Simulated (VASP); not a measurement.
# K2NaCl3 (P-3m1) in VASP: relaxation of cell and atoms with r2SCAN

Aim: the relaxation of cell and atoms of K2NaCl3 with r2SCAN.

Everything below comes from runs of VASP 6.6.1. Logs are shortened: lines on timing, memory, paths and dates and some standing lists are left out, and cuts for length are marked.

## Step 1: The cell of the first run

Symmetry: P-3m1, No. 164, trigonal system. The conventional cell has a = 4.274 Å, b = 4.274 Å, c = 10.571 Å, α = 90.00°, β = 90.00°, γ = 120.00°. Within 4.3 Å of K (site symmetry 3m) lie 6 Cl at 3.10 to 3.11 Å and 3 Na at 4.20 Å and 6 K at 4.27 Å. Within 3.8 Å of Na (site symmetry -3m) lie 6 Cl at 2.89 Å. Within 4.0 Å of Cl (site symmetry 3m) lie 3 Na at 2.89 Å and 3 K at 3.10 Å and 3 Cl at 3.90 Å. Cl (site symmetry -3m) has 6 K at 3.11 Å within 4.1 Å.

## Step 2: Relaxation of cell and atoms, r2SCAN

The input, POSCAR:

```
K2NaCl3
1.0
    4.2739730000      0.0000000000      0.0000000000
   -2.1369865000      3.7013691931      0.0000000000
    0.0000000000      0.0000000000     10.5706740000
K Na Cl
2 1 3
Direct
    0.3333333333      0.6666666667      0.6790200000
    0.6666666667      0.3333333333      0.3209800000
    0.0000000000      0.0000000000      0.0000000000
    0.3333333333      0.6666666667      0.1429900000
    0.6666666667      0.3333333333      0.8570100000
    0.0000000000      0.0000000000      0.5000000000
```

The input, INCAR.step1:

```
SYSTEM = K2NaCl3
PREC = Accurate ; ENCUT = 600
ISMEAR = 0 ; SIGMA = 0.01
LREAL = .FALSE. ; LASPH = .TRUE.
NELM = 80 ; GGA = PE
ALGO = Normal ; EDIFF = 1E-4
LWAVE = .TRUE. ; LCHARG = .FALSE.
```

The input, INCAR.step2:

```
SYSTEM = K2NaCl3
PREC = Accurate ; ENCUT = 600
EDIFF = 1E-6 ; ISMEAR = 0
SIGMA = 0.01 ; LREAL = .FALSE.
LASPH = .TRUE. ; NELM = 80
ALGO = Normal ; ISIF = 3
LWAVE = .FALSE. ; LCHARG = .FALSE.
METAGGA = R2SCAN ; LMIXTAU = .TRUE.
IBRION = 2 ; NSW = 100
EDIFFG = -0.01 ; ISTART = 1
```

The input, KPOINTS:

```
regular mesh
0
G
  6 6 2
  0 0 0
```

Potentials or basis: VASP PAW PBE potentials, release 64 (K_sv, Na_pv, Cl).

Started as:

```
$ cat potpaw_PBE.64/K_sv/POTCAR potpaw_PBE.64/Na_pv/POTCAR potpaw_PBE.64/Cl/POTCAR > POTCAR
$ cp INCAR.step1 INCAR
$ mpirun -np 1 vasp_std > vasp.out
$ cp INCAR.step2 INCAR
$ mpirun -np 1 vasp_std > vasp.out
```

OUTCAR:

```text
SYSTEM = K2NaCl3
   PREC = Accurate
   ENCUT = 600
   EDIFF = 1E-6
   ISMEAR = 0
   LREAL = .FALSE.
   LASPH = .TRUE.
   NELM = 80
   ISIF = 3
   METAGGA = R2SCAN
   IBRION = 2
   NSW = 100
   EDIFFG = -0.01
   ISTART = 1

 ion  position               nearest neighbor table
   1  0.333  0.667  0.679-   5 3.10   5 3.10   5 3.10   6 3.11   6 3.11   6 3.11
   2  0.667  0.333  0.321-   4 3.10   4 3.10   4 3.10   6 3.11   6 3.11   6 3.11
   3  0.000  0.000  0.000-
   4  0.333  0.667  0.143-   2 3.10   2 3.10   2 3.10
   5  0.667  0.333  0.857-   1 3.10   1 3.10   1 3.10
   6  0.000  0.000  0.500-   1 3.11   2 3.11   2 3.11   1 3.11   2 3.11   1 3.11

  LATTYP: Found a hexagonal cell.
 ALAT       =     4.2739730000
 C/A-ratio  =     2.4732664432

  Lattice vectors:

 A1 = (   4.2739730000,   0.0000000000,   0.0000000000)
 A2 = (  -2.1369865000,   3.7013691931,   0.0000000000)
 A3 = (   0.0000000000,   0.0000000000,  10.5706740000)

Analysis of symmetry for initial positions (statically):
=====================================================================
 Subroutine PRICEL returns:
 Original cell was already a primitive cell.

 Routine SETGRP: Setting up the symmetry group for a
 hexagonal supercell.

 Subroutine GETGRP returns: Found 12 space group operations
 (whereof 12 operations were pure point group operations)
 out of a pool of 24 trial point group operations.

The static configuration has the point symmetry D_3d.

Analysis of symmetry for dynamics (positions and initial velocities):
=====================================================================
 Subroutine PRICEL returns:
 Original cell was already a primitive cell.

 Routine SETGRP: Setting up the symmetry group for a
 hexagonal supercell.

 Subroutine GETGRP returns: Found 12 space group operations
 (whereof 12 operations were pure point group operations)
 out of a pool of 24 trial point group operations.

The dynamic configuration has the point symmetry D_3d.

 Subroutine INISYM returns: Found 12 space group operations
 (whereof 12 operations are pure point group operations),
 and found     1 'primitive' translations

----------------------------------------------------------------------------------------

                                     Primitive cell

  volume of cell :     167.2233

  direct lattice vectors                    reciprocal lattice vectors
     4.273973000  0.000000000  0.000000000     0.233974337  0.135085147  0.000000000
    -2.136986500  3.701369193  0.000000000     0.000000000  0.270170293  0.000000000
     0.000000000  0.000000000 10.570674000     0.000000000  0.000000000  0.094601347

  length of vectors
     4.273973000  4.273973000 10.570674000     0.270170293  0.270170293  0.094601347

  position of ions in fractional coordinates (direct lattice)
     0.333333333  0.666666667  0.679020000
     0.666666667  0.333333333  0.320980000
     0.000000000  0.000000000  0.000000000
     0.333333333  0.666666667  0.142990000
     0.666666667  0.333333333  0.857010000
     0.000000000  0.000000000  0.500000000

  ion indices of the primitive-cell ions
   primitive index   ion index
                 1           1
                 2           2
                 3           3
                 4           4
                 5           5
                 6           6

----------------------------------------------------------------------------------------

 KPOINTS: regular mesh

Automatic generation of k-mesh.
 Grid dimensions read from file:
 generate k-points for:    6    6    2

 Generating k-lattice:

  Cartesian coordinates                     Fractional coordinates (reciprocal lattice)
     0.038995723  0.022514191  0.000000000     0.166666667  0.000000000  0.000000000
     0.000000000  0.045028382  0.000000000     0.000000000  0.166666667  0.000000000
     0.000000000  0.000000000  0.047300674     0.000000000  0.000000000  0.500000000

  Length of vectors
     0.045028382  0.045028382  0.047300674

  Shift w.r.t. Gamma in fractional coordinates (k-lattice)
     0.000000000  0.000000000  0.000000000

 Subroutine IBZKPT returns following result:
 ===========================================

 Found     14 irreducible k-points:

 Following reciprocal coordinates:
            Coordinates               Weight
  0.000000  0.000000  0.000000      1.000000
  0.166667  0.000000  0.000000      6.000000
  0.333333  0.000000  0.000000      6.000000
  0.500000  0.000000  0.000000      3.000000
  0.166667  0.166667  0.000000      6.000000
  0.333333  0.166667  0.000000     12.000000
  0.333333  0.333333  0.000000      2.000000
  0.000000  0.000000  0.500000      1.000000
  0.166667  0.000000  0.500000      6.000000
  0.333333  0.000000  0.500000      6.000000
  0.500000  0.000000  0.500000      3.000000
  0.166667  0.166667  0.500000      6.000000
  0.333333  0.166667  0.500000     12.000000
  0.333333  0.333333  0.500000      2.000000
   k-points           NKPTS =     14   k-points in BZ     NKDIM =     14   number of bands    NBANDS=     27
   number of dos      NEDOS =    301   number of ions     NIONS =      6
   total plane-waves  NPLWV = 108864
   dimension x,y,z NGX =    36 NGY =   36 NGZ =   84
   dimension x,y,z NGXF=    72 NGYF=   72 NGZF=  168
   ions per type =               2   1   3
   NGX,Y,Z   is equivalent  to a cutoff of  14.00, 14.00, 13.21 a.u.
   NGXF,Y,Z  is equivalent  to a cutoff of  28.01, 28.01, 26.42 a.u.
 SYSTEM =  K2NaCl3
   PREC   = accura    normal or accurate (medium, high low for compatibility)
   ISTART =      1    job   : 0-new  1-cont  2-samecut
   ICHARG =      0    charge: 1-file 2-atom 10-const
   ISPIN  =      1    spin polarized calculation?
   LNONCOLLINEAR =      F non collinear calculations
   LSORBIT =      F    spin-orbit coupling
   LASPH  =      T    aspherical Exc in radial PAW
   ENCUT  =  600.0 eV  44.10 Ry    6.64 a.u.   8.54  8.54 21.11*2*pi/ulx,y,z
   NELM   =     80;   NELMIN=  2; NELMDL=  0     # of ELM steps
   EDIFF  = 0.1E-05   stopping-criterion for ELM
   LREAL  =      F    real-space projection
   EDIFFG = -.1E-01   stopping-criterion for IOM
   NSW    =    100    number of steps for IOM
   IBRION =      2    ionic relax: 0-MD 1-quasi-New 2-CG
   NFREE  =      1    steps in history (QN), initial steepest desc. (CG)
   ISIF   =      3    stress and relaxation
   ISYM   =      2    0-nonsym 1-usesym 2-fastsym
   POTIM  = 0.5000    time-step for ionic-motion
   TEBEG  =    0.0;   TEEND  =   0.0 temperature during run
   PSTRESS=    0.0 pullay stress
   NELECT =      46.0000    total number of electrons
   NUPDOWN=      -1.0000    fix difference up-down
   EMIN   =  10.00;   EMAX   =-10.00  energy-range for DOS
   EFERMI =   0.00;   METHOD = LEGACY
   ISMEAR =     0;   SIGMA  =   0.01  broadening in eV -4-tet -1-fermi 0-gaus
   EFERMI_NEDOS =   21; number of points for ismear=-14 and -15
   IALGO  =     38    algorithm
   IMIX   =      4    mixing-type and parameters
     AMIX     =   0.40;   BMIX     =  1.00
     AMIX_MAG =   1.60;   BMIX_MAG =  1.00
  volume/ion in A,a.u.               =      27.87       188.08
  Fermi-wavevector in a.u.,A,eV,Ry     =   1.064703  2.011997 15.423463  1.133593
  Thomas-Fermi vector in A             =   2.200230
   LORBIT       =      0    0 simple, 1 ext, 2 COOP (PROOUT), +10 PAW based schemes
   METAGGA = R2SCAN    functional components
   LHFCALC =     F    Hartree Fock is set to
   AEXX    =    0.0000 exact exchange contribution
   IVDW    =     0    specifies the selected vdW correction
   LEPSILON=     F    determine dielectric tensor
   LRPA    =     F    only Hartree local field effects (RPA)
 conjugate gradient relaxation of ions
 non-spin polarized calculation
 Gauss-broadening in eV      SIGMA  =   0.01
  energy-cutoff  :      600.00
  volume of cell :      167.22
 maximum number of plane-waves:      5646
 NGX is ok and might be reduce to    36
   NGX = 17   NGY = 17   NGZ = 43

--------------------------------------- Ionic step        1  -------------------------------------------

 number of electron      45.9999997 magnetization

 Free energy of the ion-electron system (eV)
  ---------------------------------------------------
  ext. energy  EPLUGINS =         0.00000000
  ---------------------------------------------------
  free energy    TOTEN  =       -46.69509065 eV

  energy without entropy =      -46.69509065  energy(sigma->0) =      -46.69509065

------------------------ aborting loop because EDIFF is reached ----------------------------------------

  FORCE on cell =-STRESS in cart. coord.  units (eV):
  Direction    XX          YY          ZZ          XY          YZ          ZX
  --------------------------------------------------------------------------------------
  -------------------------------------------------------------------------------------
  Total       -0.0482280     -0.0482280      0.0310644     -0.0000000     -0.0000000     -0.0000000
  in kB       -0.4620755     -0.4620755      0.2976300     -0.0000000     -0.0000000     -0.0000000
  external PRESSURE =      -0.2088403 kB  Pullay stress =       0.0000000 kB

 VOLUME and BASIS-vectors are now :
 -----------------------------------------------------------------------------
  energy-cutoff  :      600.00
  volume of cell :      167.22
      direct lattice vectors                 reciprocal lattice vectors
     4.273973000  0.000000000  0.000000000     0.233974337  0.135085147  0.000000000
    -2.136986500  3.701369193  0.000000000     0.000000000  0.270170293  0.000000000
     0.000000000  0.000000000 10.570674000     0.000000000  0.000000000  0.094601347
[... 41 lines left out ...]
 POSITION                                       TOTAL-FORCE (eV/Angst)
 -----------------------------------------------------------------------------------
     -0.00000      2.46662      7.17814         0.000000      0.000000     -0.020348
      2.13616      1.23331      3.39518        -0.000000     -0.000000      0.020348
      4.27232     -0.00000     10.57331         0.000000     -0.000000     -0.000000
     -0.00000      2.46662      1.51059         0.000000      0.000000     -0.019972
      2.13616      1.23331      9.06273        -0.000000     -0.000000      0.019972
      4.27232     -0.00000      5.28666         0.000000      0.000000     -0.000000
 -----------------------------------------------------------------------------------
    total drift:                               -0.000000      0.000000      0.000000

  FREE ENERGIE OF THE ION-ELECTRON SYSTEM (eV)
  ---------------------------------------------------
  free  energy   TOTEN  =       -46.6952662195 eV

  energy  without entropy=      -46.6952662195  energy(sigma->0) =      -46.69526622

--------------------------------------- Ionic step        3  -------------------------------------------

 number of electron      45.9999998 magnetization

 Free energy of the ion-electron system (eV)
  ---------------------------------------------------
  ext. energy  EPLUGINS =         0.00000000
  ---------------------------------------------------
  free energy    TOTEN  =       -46.69551883 eV

  energy without entropy =      -46.69551883  energy(sigma->0) =      -46.69551883

 E-fermi :  -1.7082     XC(G=0):  -8.2168

 val. band max:       -1.8436401326   @ k =   0.0000   0.0000   0.0000
 cond. band min:       3.9438726576   @ k =   0.0000   0.0000   0.0000
 fundamental gap:      5.7875127902
 Fermi energy:        -1.7082408311

 k-point     1 :       0.0000    0.0000    0.0000
  band No.  band energies     occupation
      1     -30.1648      2.00000
      2     -30.1600      2.00000
      3     -23.4580      2.00000
      4     -23.4266      2.00000
      5     -23.4263      2.00000
      6     -14.8845      2.00000
[... 19 lines left out ...]
     26       5.8833      0.00000
     27       6.6873      0.00000
[... 410 lines left out ...]
 POSITION                                       TOTAL-FORCE (eV/Angst)
 -----------------------------------------------------------------------------------
     -0.00000      2.46377      7.17943        -0.000000     -0.000000      0.002624
      2.13369      1.23188      3.40175         0.000000      0.000000     -0.002624
     -2.13369      3.69565     -0.00000         0.000000     -0.000000      0.000000
     -0.00000      2.46377      1.50786        -0.000000     -0.000000      0.000274
      2.13369      1.23188      9.07332         0.000000      0.000000     -0.000274
     -2.13369      3.69565      5.29059         0.000000     -0.000000      0.000000
 -----------------------------------------------------------------------------------
    total drift:                                0.000000     -0.000000     -0.000000

  FREE ENERGIE OF THE ION-ELECTRON SYSTEM (eV)
  ---------------------------------------------------
  free  energy   TOTEN  =       -46.6955188320 eV

  energy  without entropy=      -46.6955188320  energy(sigma->0) =      -46.69551883

 reached required accuracy - stopping structural energy minimisation
```

Run time: 25 min. Hardware: 1 thread of Oxide Virtual Turin-like, shared host; peak memory 0.38 GiB.

Results:

```yaml
Free_energy: -46.6955 eV
Relaxed_volume: 27.81 Å³/atom
Relaxed_cell: a = 4.267 Å, b = 4.267 Å, c = 10.581 Å, α = 90.00°, β = 90.00°, γ = 120.00°
Space_group_after_relaxing_to_0.1_Å: P-3m1 (No. 164)
Energy_gained_by_relaxing: 0.1 meV/atom
Ionic_steps: 3
Pressure_after_relaxing: 0.0 GPa
Band_gap_on_the_k_mesh: 5.79 eV
```

Forces on the atoms (eV/Å):
```
K    0.000  0.000  0.003
K    0.000  0.000 -0.003
Na   0.000  0.000  0.000
Cl   0.000  0.000  0.000
Cl   0.000  0.000  0.000
Cl   0.000  0.000  0.000
```

The path:
```
step  energy change (eV)  largest force (eV/Å)  pressure (GPa)  volume (Å³)
   1              0.0000                0.0281           -0.02       167.22
   2             -0.0002                0.0203           -0.01       167.14
   3             -0.0004                0.0026            0.02       166.87
```

Final structure:
```xyz
6
Lattice="4.2674 0.0000 0.0000 -2.1337 3.6957 0.0000 0.0000 0.0000 10.5812" Properties=species:S:1:pos:R:3 pbc="T T T"
K     0.0000    2.4638    7.1794
K     2.1337    1.2319    3.4018
Na   -2.1337    3.6957    0.0000
Cl    0.0000    2.4638    1.5079
Cl    2.1337    1.2319    9.0733
Cl   -2.1337    3.6957    5.2906
```

Caveat: the PAW data sets were made with another functional, which shifts forces and pressure a little.
